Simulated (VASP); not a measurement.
# Which magnetic order does Cr2CdS4 take?, part 2 of 3

Wanted: the lowest of several collinear orders of Cr2CdS4. The start is a cell from a database of measured crystal structures.

VASP 6.6.1, plane waves and PAW; the level of theory is named at each step.

Still holding for the runs below: The magnetic state follows from one typed start and may not be the lowest.

So far: Starting point; Magnetic order, start order ferro.

### Step 2. Magnetic order, start order ferro (continued)

Level of this step: PBE, DFT+U (Cr d 3.5 eV), spin-polarised, from parallel moments; plane waves and PAW (Cr_pv, Cd, S) (VASP).

Spin density in the ac plane at fractional y = 0.389, with atoms of S within 0.2 Å of it.

Ten even steps from '0' (-4.60 × 1e-2 e/Å³) to '9' (3.26 × 1e-2 e/Å³), each cell a mean:
```
55555566555554201113
45554346434555201401
35664216413566422641
36776303511577652211
36798630001479875200
45799853112479986422
45789875444568997654
55667766566666777655
55555544567765445555
55554311356764211345
55554200025664101135
55555436303554105445
55555567601465303666
66666666301467530146
66666665423578863235
56666665544579986445
55666665555568997655
55566665555567777655
55556665555555566555
55555665555554433345
```
Columns run along a (7.2 Å), rows up along c (7.2 Å). Atoms in or near the plane, at fractional coordinates: S at (0.39, 0.39), S at (0.39, 0.83), S at (0.86, 0.86), S at (0.83, 0.39).

Valence density in the ac plane at fractional y = 0.389, with atoms of S within 0.2 Å of it. It is the smooth field of the valence electrons, not physical close to the nuclei.

Values in e/Å³, 11 rows by 16 columns, each cell a mean:
```
0.2 0.1 0.1 0.3 0.8 1.0 0.8 0.4 0.1 0.1 0.1 0.4 0.9 1.0 0.9 0.5
0.5 0.2 0.1 0.3 0.8 0.9 0.4 0.9 0.6 0.2 0.1 0.3 0.8 0.8 0.6 1.0
0.5 0.2 0.1 0.1 0.4 0.8 0.9 1.0 0.8 0.3 0.1 0.1 0.3 0.6 0.8 0.9
0.2 0.1 0.1 0.1 0.1 0.2 0.4 0.5 0.4 0.3 0.2 0.1 0.1 0.1 0.2 0.2
0.0 0.1 0.1 0.2 0.3 0.4 0.2 0.2 0.1 0.1 0.2 0.3 0.4 0.2 0.1 0.1
0.1 0.0 0.1 0.3 0.8 1.0 0.9 0.5 0.2 0.1 0.3 0.8 1.0 0.9 0.5 0.2
0.2 0.1 0.1 0.3 0.8 0.9 0.3 0.9 0.6 0.2 0.2 0.7 0.9 0.3 0.9 0.7
0.4 0.3 0.4 0.4 0.4 0.7 0.9 1.0 0.8 0.3 0.2 0.3 0.7 0.9 1.0 0.9
0.3 0.3 0.7 1.1 0.6 0.3 0.3 0.4 0.3 0.2 0.1 0.1 0.2 0.3 0.4 0.4
0.1 0.1 0.2 0.5 0.5 0.3 0.1 0.1 0.1 0.1 0.1 0.1 0.1 0.1 0.1 0.1
0.0 0.0 0.1 0.2 0.4 0.4 0.2 0.1 0.0 0.0 0.1 0.3 0.5 0.5 0.3 0.1
```
Columns run along a (7.2 Å), rows up along c (7.2 Å). Atoms in or near the plane, at fractional coordinates: S at (0.39, 0.39), S at (0.39, 0.83), S at (0.86, 0.86), S at (0.83, 0.39).

The largest moment at the end is 3.13 μB, and the moments of the cell sum to 12.00 μB.

### Step 3. Magnetic order, start order antiferro

This step: PBE, DFT+U (Cr d 3.5 eV), spin-polarised, from moments of both signs; plane waves and PAW (Cr_pv, Cd, S) (VASP 6.6.1).

Input file INCAR:

```
SYSTEM = Cr2CdS4
PREC = Normal
ENCUT = 350
EDIFF = 1E-06
NELM = 150
ISMEAR = -1
SIGMA = 0.1
LREAL = .FALSE.
ALGO = Normal
GGA = PE
NBANDS = 77
ISPIN = 2
MAGMOM = 3 3 -3 -3 0 0 0 0 0 0 0 0 0 0
LDAU = .TRUE.
LDAUTYPE = 2
LDAUL = 2 -1 -1
LDAUU = 3.5 0 0
LDAUJ = 0 0 0
LDAUPRINT = 1
LASPH = .TRUE.
LMAXMIX = 4
LORBIT = 11
LWAVE = .FALSE.
LCHARG = .TRUE.
KPAR = 4
AMIX = 0.2
BMIX = 1E-04
AMIX_MAG = 0.8
BMIX_MAG = 1E-04
```

Input file POSCAR:

```
Cr2CdS4
1.0
    0.0000000000      5.1087000000      5.1087000000
    5.1087000000      0.0000000000      5.1087000000
    5.1087000000      5.1087000000      0.0000000000
Cr Cd S
4 2 8
Direct
    0.6250000000      0.6250000000      0.6250000000
    0.1250000000      0.6250000000      0.6250000000
    0.6250000000      0.6250000000      0.1250000000
    0.6250000000      0.1250000000      0.6250000000
    0.0000000000      0.0000000000      0.0000000000
    0.2500000000      0.2500000000      0.2500000000
    0.3893000000      0.3893000000      0.3893000000
    0.4179000000      0.8607000000      0.8607000000
    0.3893000000      0.3893000000      0.8321000000
    0.8607000000      0.4179000000      0.8607000000
    0.8321000000      0.3893000000      0.3893000000
    0.8607000000      0.8607000000      0.8607000000
    0.3893000000      0.8321000000      0.3893000000
    0.8607000000      0.8607000000      0.4179000000
```

Input file KPOINTS:

```
Automatic mesh
0
Gamma
6 6 6
0 0 0
```

Potentials, in the order of the species: Cr_pv, Cd and S (PBE family, release 64).

The run is started by

```console
> mpirun -np 4 vasp_std
```

Output:

```text
[... set-up lines as in an earlier step ...]
 entering main loop
       N       E                     dE             d eps       ncg     rms          rms(c)
DAV:   1     0.101830925645E+04    0.10183E+04   -0.50243E+04 10608   0.115E+03
DAV:   2     0.285987246857E+02   -0.98971E+03   -0.94383E+03  9775   0.359E+02
DAV:   3    -0.740024546801E+02   -0.10260E+03   -0.10026E+03 11531   0.113E+02
DAV:   4    -0.776102928308E+02   -0.36078E+01   -0.35921E+01 11144   0.202E+01
DAV:   5    -0.777011148029E+02   -0.90822E-01   -0.90753E-01 11705   0.347E+00    0.315E+01
DAV:   6    -0.731635516900E+02    0.45376E+01   -0.36224E+01 11605   0.301E+01    0.204E+01
DAV:   7    -0.735677564688E+02   -0.40420E+00   -0.50378E+00 10245   0.998E+00    0.172E+01
DAV:   8    -0.736143328553E+02   -0.46576E-01   -0.17825E+00 11113   0.583E+00    0.115E+01
DAV:   9    -0.737310237538E+02   -0.11669E+00   -0.51527E-01 10407   0.404E+00    0.368E+00
DAV:  10    -0.737516086608E+02   -0.20585E-01   -0.30144E-02 10656   0.115E+00    0.123E+00
DAV:  11    -0.737516136537E+02   -0.49929E-05   -0.91618E-03 10606   0.473E-01    0.619E-01
DAV:  12    -0.737511712111E+02    0.44244E-03   -0.56616E-03 10784   0.278E-01    0.288E-01
DAV:  13    -0.737514781074E+02   -0.30690E-03   -0.58905E-04 11601   0.119E-01    0.214E-01
DAV:  14    -0.737516278798E+02   -0.14977E-03   -0.24261E-04 10880   0.107E-01    0.134E-01
DAV:  15    -0.737517431476E+02   -0.11527E-03   -0.73196E-05 11715   0.706E-02    0.381E-02
DAV:  16    -0.737517640783E+02   -0.20931E-04   -0.45599E-05 10555   0.258E-02    0.103E-02
DAV:  17    -0.737517644554E+02   -0.37712E-06   -0.39464E-06  9611   0.964E-03
   1 F= -.73751764E+02 E0= -.73751536E+02  d E =-.456369E-03  mag=     0.0000
```

Wall time 11 min (4 MPI ranks of AMD EPYC 7R13 (Zen 3), shared host); peak memory 2.2 GiB; 36 min of CPU time.

From OUTCAR (step 3):

```text
 Found     30 irreducible k-points:

   k-points           NKPTS =     30   k-points in BZ     NKDIM =     30   number of bands    NBANDS=     77

   NELECT =     120.0000    total number of electrons

atom =   1  type =  1  l = 2

 onsite density matrix

spin component  1

  0.9158 -0.0025  0.0071 -0.0027 -0.0010
 -0.0025  0.9133 -0.0012 -0.0025  0.0022
  0.0071 -0.0012  0.3796 -0.0027 -0.0077
 -0.0027 -0.0025 -0.0027  0.9158 -0.0066
 -0.0010  0.0022 -0.0077 -0.0066  0.3885

spin component  2

  0.0284  0.0009 -0.0038  0.0012 -0.0001
  0.0009  0.0317  0.0019  0.0009 -0.0033
 -0.0038  0.0019  0.2130  0.0020  0.0040
  0.0012  0.0009  0.0020  0.0284  0.0032
 -0.0001 -0.0033  0.0040  0.0032  0.2084

 occupancies and eigenvectors

  o =  0.0270  v =  0.0000  0.0000  0.0000  0.0000  0.0000 -0.7069 -0.0000 -0.0218  0.7069 -0.0126      0.0000  0.0000  0.0000  0.0000  0.0000  0.0000  0.0000  0.0000  0.0000  0.0000
  o =  0.0288  v =  0.0000  0.0000  0.0000  0.0000  0.0000  0.6299 -0.4539  0.0113  0.6299 -0.0196      0.0000  0.0000  0.0000  0.0000  0.0000  0.0000  0.0000  0.0000  0.0000  0.0000
  o =  0.0323  v =  0.0000  0.0000  0.0000  0.0000  0.0000 -0.3212 -0.8908  0.0065 -0.3212 -0.0112      0.0000  0.0000  0.0000  0.0000  0.0000  0.0000  0.0000  0.0000  0.0000  0.0000
  o =  0.2062  v =  0.0000  0.0000  0.0000  0.0000  0.0000 -0.0101  0.0218  0.4998 -0.0101 -0.8657      0.0000  0.0000  0.0000  0.0000  0.0000  0.0000  0.0000  0.0000  0.0000  0.0000
  o =  0.2155  v =  0.0000  0.0000  0.0000  0.0000  0.0000  0.0178 -0.0000 -0.8658 -0.0178 -0.4998      0.0000  0.0000  0.0000  0.0000  0.0000  0.0000  0.0000  0.0000  0.0000  0.0000
  o =  0.3750  v =  0.0104 -0.0000 -0.8659 -0.0104 -0.4999  0.0000  0.0000  0.0000  0.0000  0.0000      0.0000  0.0000  0.0000  0.0000  0.0000  0.0000  0.0000  0.0000  0.0000  0.0000
  o =  0.3929  v = -0.0084  0.0047  0.5000 -0.0084 -0.8660  0.0000  0.0000  0.0000  0.0000  0.0000      0.0000  0.0000  0.0000  0.0000  0.0000  0.0000  0.0000  0.0000  0.0000  0.0000
  o =  0.9097  v = -0.5042 -0.7011 -0.0026 -0.5042  0.0045  0.0000  0.0000  0.0000  0.0000  0.0000      0.0000  0.0000  0.0000  0.0000  0.0000  0.0000  0.0000  0.0000  0.0000  0.0000
  o =  0.9168  v =  0.4957 -0.7130  0.0059  0.4957 -0.0102  0.0000  0.0000  0.0000  0.0000  0.0000      0.0000  0.0000  0.0000  0.0000  0.0000  0.0000  0.0000  0.0000  0.0000  0.0000
  o =  0.9187  v = -0.7070  0.0000 -0.0127  0.7070 -0.0073  0.0000  0.0000  0.0000  0.0000  0.0000      0.0000  0.0000  0.0000  0.0000  0.0000  0.0000  0.0000  0.0000  0.0000  0.0000

atom =   2  type =  1  l = 2

 onsite density matrix

spin component  1

  0.9158  0.0025 -0.0071 -0.0027  0.0010
  0.0025  0.9133 -0.0012  0.0025  0.0022
 -0.0071 -0.0012  0.3796  0.0027 -0.0077
 -0.0027  0.0025  0.0027  0.9158  0.0066
  0.0010  0.0022 -0.0077  0.0066  0.3885

spin component  2

  0.0284 -0.0009  0.0038  0.0012  0.0001
 -0.0009  0.0317  0.0019 -0.0009 -0.0033
  0.0038  0.0019  0.2130 -0.0020  0.0040
  0.0012 -0.0009 -0.0020  0.0284 -0.0032
  0.0001 -0.0033  0.0040 -0.0032  0.2084

 occupancies and eigenvectors

  o =  0.0270  v =  0.0000  0.0000  0.0000  0.0000  0.0000  0.7069 -0.0000 -0.0218 -0.7069 -0.0126      0.0000  0.0000  0.0000  0.0000  0.0000  0.0000  0.0000  0.0000  0.0000  0.0000
  o =  0.0288  v =  0.0000  0.0000  0.0000  0.0000  0.0000 -0.6299 -0.4539  0.0113 -0.6299 -0.0196      0.0000  0.0000  0.0000  0.0000  0.0000  0.0000  0.0000  0.0000  0.0000  0.0000
  o =  0.0323  v =  0.0000  0.0000  0.0000  0.0000  0.0000  0.3212 -0.8908  0.0065  0.3212 -0.0112      0.0000  0.0000  0.0000  0.0000  0.0000  0.0000  0.0000  0.0000  0.0000  0.0000
  o =  0.2062  v =  0.0000  0.0000  0.0000  0.0000  0.0000  0.0101  0.0218  0.4998  0.0101 -0.8657      0.0000  0.0000  0.0000  0.0000  0.0000  0.0000  0.0000  0.0000  0.0000  0.0000
  o =  0.2155  v =  0.0000  0.0000  0.0000  0.0000  0.0000 -0.0178  0.0000 -0.8658  0.0178 -0.4998      0.0000  0.0000  0.0000  0.0000  0.0000  0.0000  0.0000  0.0000  0.0000  0.0000
  o =  0.3750  v =  0.0104 -0.0000  0.8659 -0.0104  0.4999  0.0000  0.0000  0.0000  0.0000  0.0000      0.0000  0.0000  0.0000  0.0000  0.0000  0.0000  0.0000  0.0000  0.0000  0.0000
  o =  0.3929  v = -0.0084 -0.0047 -0.5000 -0.0084  0.8660  0.0000  0.0000  0.0000  0.0000  0.0000      0.0000  0.0000  0.0000  0.0000  0.0000  0.0000  0.0000  0.0000  0.0000  0.0000
  o =  0.9097  v = -0.5042  0.7011  0.0026 -0.5042 -0.0045  0.0000  0.0000  0.0000  0.0000  0.0000      0.0000  0.0000  0.0000  0.0000  0.0000  0.0000  0.0000  0.0000  0.0000  0.0000
  o =  0.9168  v = -0.4957 -0.7130  0.0059 -0.4957 -0.0102  0.0000  0.0000  0.0000  0.0000  0.0000      0.0000  0.0000  0.0000  0.0000  0.0000  0.0000  0.0000  0.0000  0.0000  0.0000
  o =  0.9187  v = -0.7070  0.0000  0.0127  0.7070  0.0073  0.0000  0.0000  0.0000  0.0000  0.0000      0.0000  0.0000  0.0000  0.0000  0.0000  0.0000  0.0000  0.0000  0.0000  0.0000

atom =   3  type =  1  l = 2

 onsite density matrix

spin component  1

  0.0284 -0.0009 -0.0038 -0.0012 -0.0001
 -0.0009  0.0317 -0.0019  0.0009  0.0033
 -0.0038 -0.0019  0.2130 -0.0020  0.0040
 -0.0012  0.0009 -0.0020  0.0284 -0.0032
 -0.0001  0.0033  0.0040 -0.0032  0.2084

spin component  2

  0.9158  0.0025  0.0071  0.0027 -0.0010
  0.0025  0.9133  0.0012 -0.0025 -0.0022
  0.0071  0.0012  0.3796  0.0027 -0.0077
[...]
o =  0.3750  v =  0.0000  0.0000  0.0000  0.0000  0.0000  0.0104  0.0000  0.8659  0.0104  0.4999      0.0000  0.0000  0.0000  0.0000  0.0000  0.0000  0.0000  0.0000  0.0000  0.0000
  o =  0.3929  v =  0.0000  0.0000  0.0000  0.0000  0.0000 -0.0084  0.0047 -0.5000  0.0084  0.8660      0.0000  0.0000  0.0000  0.0000  0.0000  0.0000  0.0000  0.0000  0.0000  0.0000
  o =  0.9097  v =  0.0000  0.0000  0.0000  0.0000  0.0000 -0.5042 -0.7011  0.0026  0.5042 -0.0045      0.0000  0.0000  0.0000  0.0000  0.0000  0.0000  0.0000  0.0000  0.0000  0.0000
  o =  0.9168  v =  0.0000  0.0000  0.0000  0.0000  0.0000 -0.4957  0.7130  0.0059  0.4957 -0.0102      0.0000  0.0000  0.0000  0.0000  0.0000  0.0000  0.0000  0.0000  0.0000  0.0000
  o =  0.9187  v =  0.0000  0.0000  0.0000  0.0000  0.0000 -0.7070  0.0000  0.0127 -0.7070  0.0073      0.0000  0.0000  0.0000  0.0000  0.0000  0.0000  0.0000  0.0000  0.0000  0.0000

 E-fermi :   5.0873

 spin component 1
 k-point     1 :       0.0000    0.0000    0.0000
  band No.  band energies     occupation
    ...
     56       2.9963      1.00000
     57       3.3104      1.00000
     58       4.3854      0.99911
     59       4.3884      0.99908
     60       4.3922      0.99904
     61       6.3456      0.00000
     62       6.5037      0.00000
     63       6.6876      0.00000
     64       6.7159      0.00000
     65       6.9630      0.00000
    ...

 k-point     2 :       0.1667    0.0000    0.0000
  band No.  band energies     occupation
    ...
     56       3.0249      1.00000
     57       3.2129      1.00000
     58       3.9033      0.99999
     59       4.3464      0.99939
     60       4.3590      0.99931
     61       6.4357      0.00000
     62       6.5000      0.00000
     63       6.6526      0.00000
     64       6.7960      0.00000
     65       6.8348      0.00000
    ...

 k-point     3 :       0.3333    0.0000    0.0000
  band No.  band energies     occupation
    ...
     56       3.1089      1.00000
     57       3.1970      1.00000
     58       3.4115      1.00000
     59       4.1729      0.99989
     60       4.2147      0.99984
     61       6.3113      0.00000
     62       6.4571      0.00000
     63       6.5929      0.00000
     64       6.6236      0.00000
     65       7.1136      0.00000
    ...

 k-point     4 :       0.5000    0.0000    0.0000
  band No.  band energies     occupation
    ...
     56       3.1787      1.00000
     57       3.3877      1.00000
     58       3.6890      1.00000
     59       3.9992      0.99998
     60       4.0025      0.99998
     61       6.2599      0.00001
     62       6.4383      0.00000
     63       6.5213      0.00000
     64       6.5676      0.00000
     65       7.2127      0.00000
    ...

  Total        8.6174600      8.3393663      8.3393663      0.0000000      0.0000000      0.0000000
  in kB       51.7760198     50.1051583     50.1051583      0.0000000      0.0000000      0.0000000
  external PRESSURE =      50.6621122 kB  Pullay stress =       0.0000000 kB

 POSITION                                       TOTAL-FORCE (eV/Angst)
 -----------------------------------------------------------------------------------
      6.38587      6.38587      6.38587         0.000000      0.000000      0.000000
      6.38587      3.83152      3.83152         0.000000      0.000000      0.000000
      3.83152      3.83152      6.38587         0.000000      0.000000      0.000000
      3.83152      6.38587      3.83152         0.000000      0.000000      0.000000
      0.00000      0.00000      0.00000         0.000000      0.000000      0.000000
      2.55435      2.55435      2.55435         0.000000      0.000000      0.000000
      3.97763      3.97763      3.97763        -0.040225     -0.012994     -0.012994
      8.79412      6.53198      6.53198         0.040225     -0.012994     -0.012994
      6.23977      6.23977      3.97763         0.040225      0.012994     -0.012994
      6.53198      8.79412      6.53198        -0.040225      0.012994     -0.012994
      3.97763      6.23977      6.23977        -0.040225      0.012994      0.012994
      8.79412      8.79412      8.79412         0.040225      0.012994      0.012994
      6.23977      3.97763      6.23977         0.040225     -0.012994      0.012994
      6.53198      6.53198      8.79412        -0.040225     -0.012994      0.012994
 -----------------------------------------------------------------------------------
    total drift:                                0.000000      0.000000      0.000000

  FREE ENERGIE OF THE ION-ELECTRON SYSTEM (eV)
  ---------------------------------------------------
  free  energy   TOTEN  =       -73.7517644554 eV

  energy  without entropy=      -73.7513080868  energy(sigma->0) =      -73.75153627

 total charge
# of ion       s       p       d       tot
------------------------------------------
    1        0.286   6.285   3.998  10.568
    2        0.286   6.285   3.998  10.568
    3        0.286   6.285   3.998  10.568
    4        0.286   6.285   3.998  10.568
    5        0.443   0.369   9.540  10.352
    6        0.443   0.369   9.540  10.352
    7        1.325   2.445   0.000   3.770
    8        1.325   2.445   0.000   3.770
    9        1.325   2.445   0.000   3.770
   10        1.325   2.445   0.000   3.770
   11        1.325   2.445   0.000   3.770
   12        1.325   2.445   0.000   3.770
   13        1.325   2.445   0.000   3.770
   14        1.325   2.445   0.000   3.770
--------------------------------------------------
tot         12.627  45.438  35.072  93.136

 magnetization (x)
# of ion       s       p       d       tot
------------------------------------------
    1        0.027   0.031   2.995   3.053
    2        0.027   0.031   2.995   3.053
    3       -0.027  -0.031  -2.995  -3.053
    4       -0.027  -0.031  -2.995  -3.053
    5        0.000   0.000   0.000   0.000
    6        0.000   0.000   0.000   0.000
    7        0.003   0.032   0.000   0.035
    8        0.003   0.032   0.000   0.035
    9       -0.003  -0.032   0.000  -0.035
   10       -0.003  -0.032   0.000  -0.035
   11        0.003   0.032   0.000   0.035
   12        0.003   0.032   0.000   0.035
   13       -0.003  -0.032   0.000  -0.035
   14       -0.003  -0.032   0.000  -0.035
--------------------------------------------------
tot          0.000   0.000   0.000   0.000

[... 7 parts as in an earlier step ...]

[... 10 further parts left out ...]
```

Numbers from this step:

```
free energy (TOTEN)            : -73.7518 eV
energy at zero smearing        : -73.7515 eV
Fermi energy                   : 5.087 eV
gap on the k-mesh              : 1.348 eV
least direct gap on the k-mesh : 1.911 eV
```

Spin moment in the PAW sphere by atom:

```
atom  spin moment in the PAW sphere (μB)
 Cr1                                3.05
 Cr2                                3.05
 Cr3                               -3.05
 Cr4                               -3.05
 Cd5                                0.00
 Cd6                                0.00
  S7                                0.04
  S8                                0.04
  S9                               -0.04
 S10                               -0.04
 S11                                0.04
 S12                                0.04
 S13                               -0.04
 S14                               -0.04
```

Spin density in the ac plane at fractional y = 0.389, with atoms of S within 0.2 Å of it.

Ten even steps from '_' (-0.046 e/Å³) to '@' (0.051 e/Å³), each cell a mean:
```
========--==**++==--========--++%%**==--
--======--::==**::::--======::..--++::..
::==++==--..__==::__::==++==--____==::__
::==++++==::__--==....==++++++--..==++::
====**##**++--==**++--==++##**++====++==
==++**####**++==++++++++**##%%**++====++
==++++**####**++========++**####**++====
====++++****++++==----====++++**++++====
==================------================
==========--::--====----======::::--====
==========--..::++**++====++**==..::====
============----**@@##++==**%%%%==--====
==========++++==++@@@@**==++##@@##==++++
++==========++++==**##++==--++####++==++
====================++==--::::==++++====
========================--....::--======
========================--::..::--======
==========================--------======
==========++++================++========
==========++++++==============**##++====
```
Columns run along a (7.2 Å), rows up along c (7.2 Å). Atoms in or near the plane, at fractional coordinates: S at (0.39, 0.39), S at (0.39, 0.83), S at (0.86, 0.86), S at (0.83, 0.39).

Valence density in the ac plane at fractional y = 0.389, with atoms of S within 0.2 Å of it. It is the smooth field of the valence electrons, not physical close to the nuclei.

Ten even steps from '0' (0.0 e/Å³) to '9' (1.1 e/Å³), each cell a mean:
```
00002577410001379862
20002799851001377686
41002693584100268369
52001495287200147879
52100258898310014677
21000125776310001233
10000011233210000011
00001111111111110000
00001333110012332100
00002587521013687410
00002798852113798851
10002692485112782584
21111496287311585397
32232259998311259997
32466324675310124675
11379621222110001222
00147631000000000000
00013421000000010000
00001221000000122100
00001332100001255420
```
Columns run along a (7.2 Å), rows up along c (7.2 Å). Atoms in or near the plane, at fractional coordinates: S at (0.39, 0.39), S at (0.39, 0.83), S at (0.86, 0.86), S at (0.83, 0.39).

The largest moment at the end is 3.05 μB, and the moments of the cell sum to 0.00 μB.

[end of part 2 of 3]

[Lines on the potential files, build, host, timing and source positions are cut from VASP's logs without a mark.]

[Logs are printed without paths, hosts, clocks, repeated set-up lines and the standing remarks that a program may print on its own settings, such as how far it seeks lower states.]

[Hosts, paths, dates, database ids (printed as entryN), source tags and the programs' standing remarks are cut or masked in the printed files.]

[Runs that stopped without an error message from VASP are left out.]

[In band tables of VASP the shares of atoms and orbitals are scaled to a sum of 1 inside the atoms' spheres.]
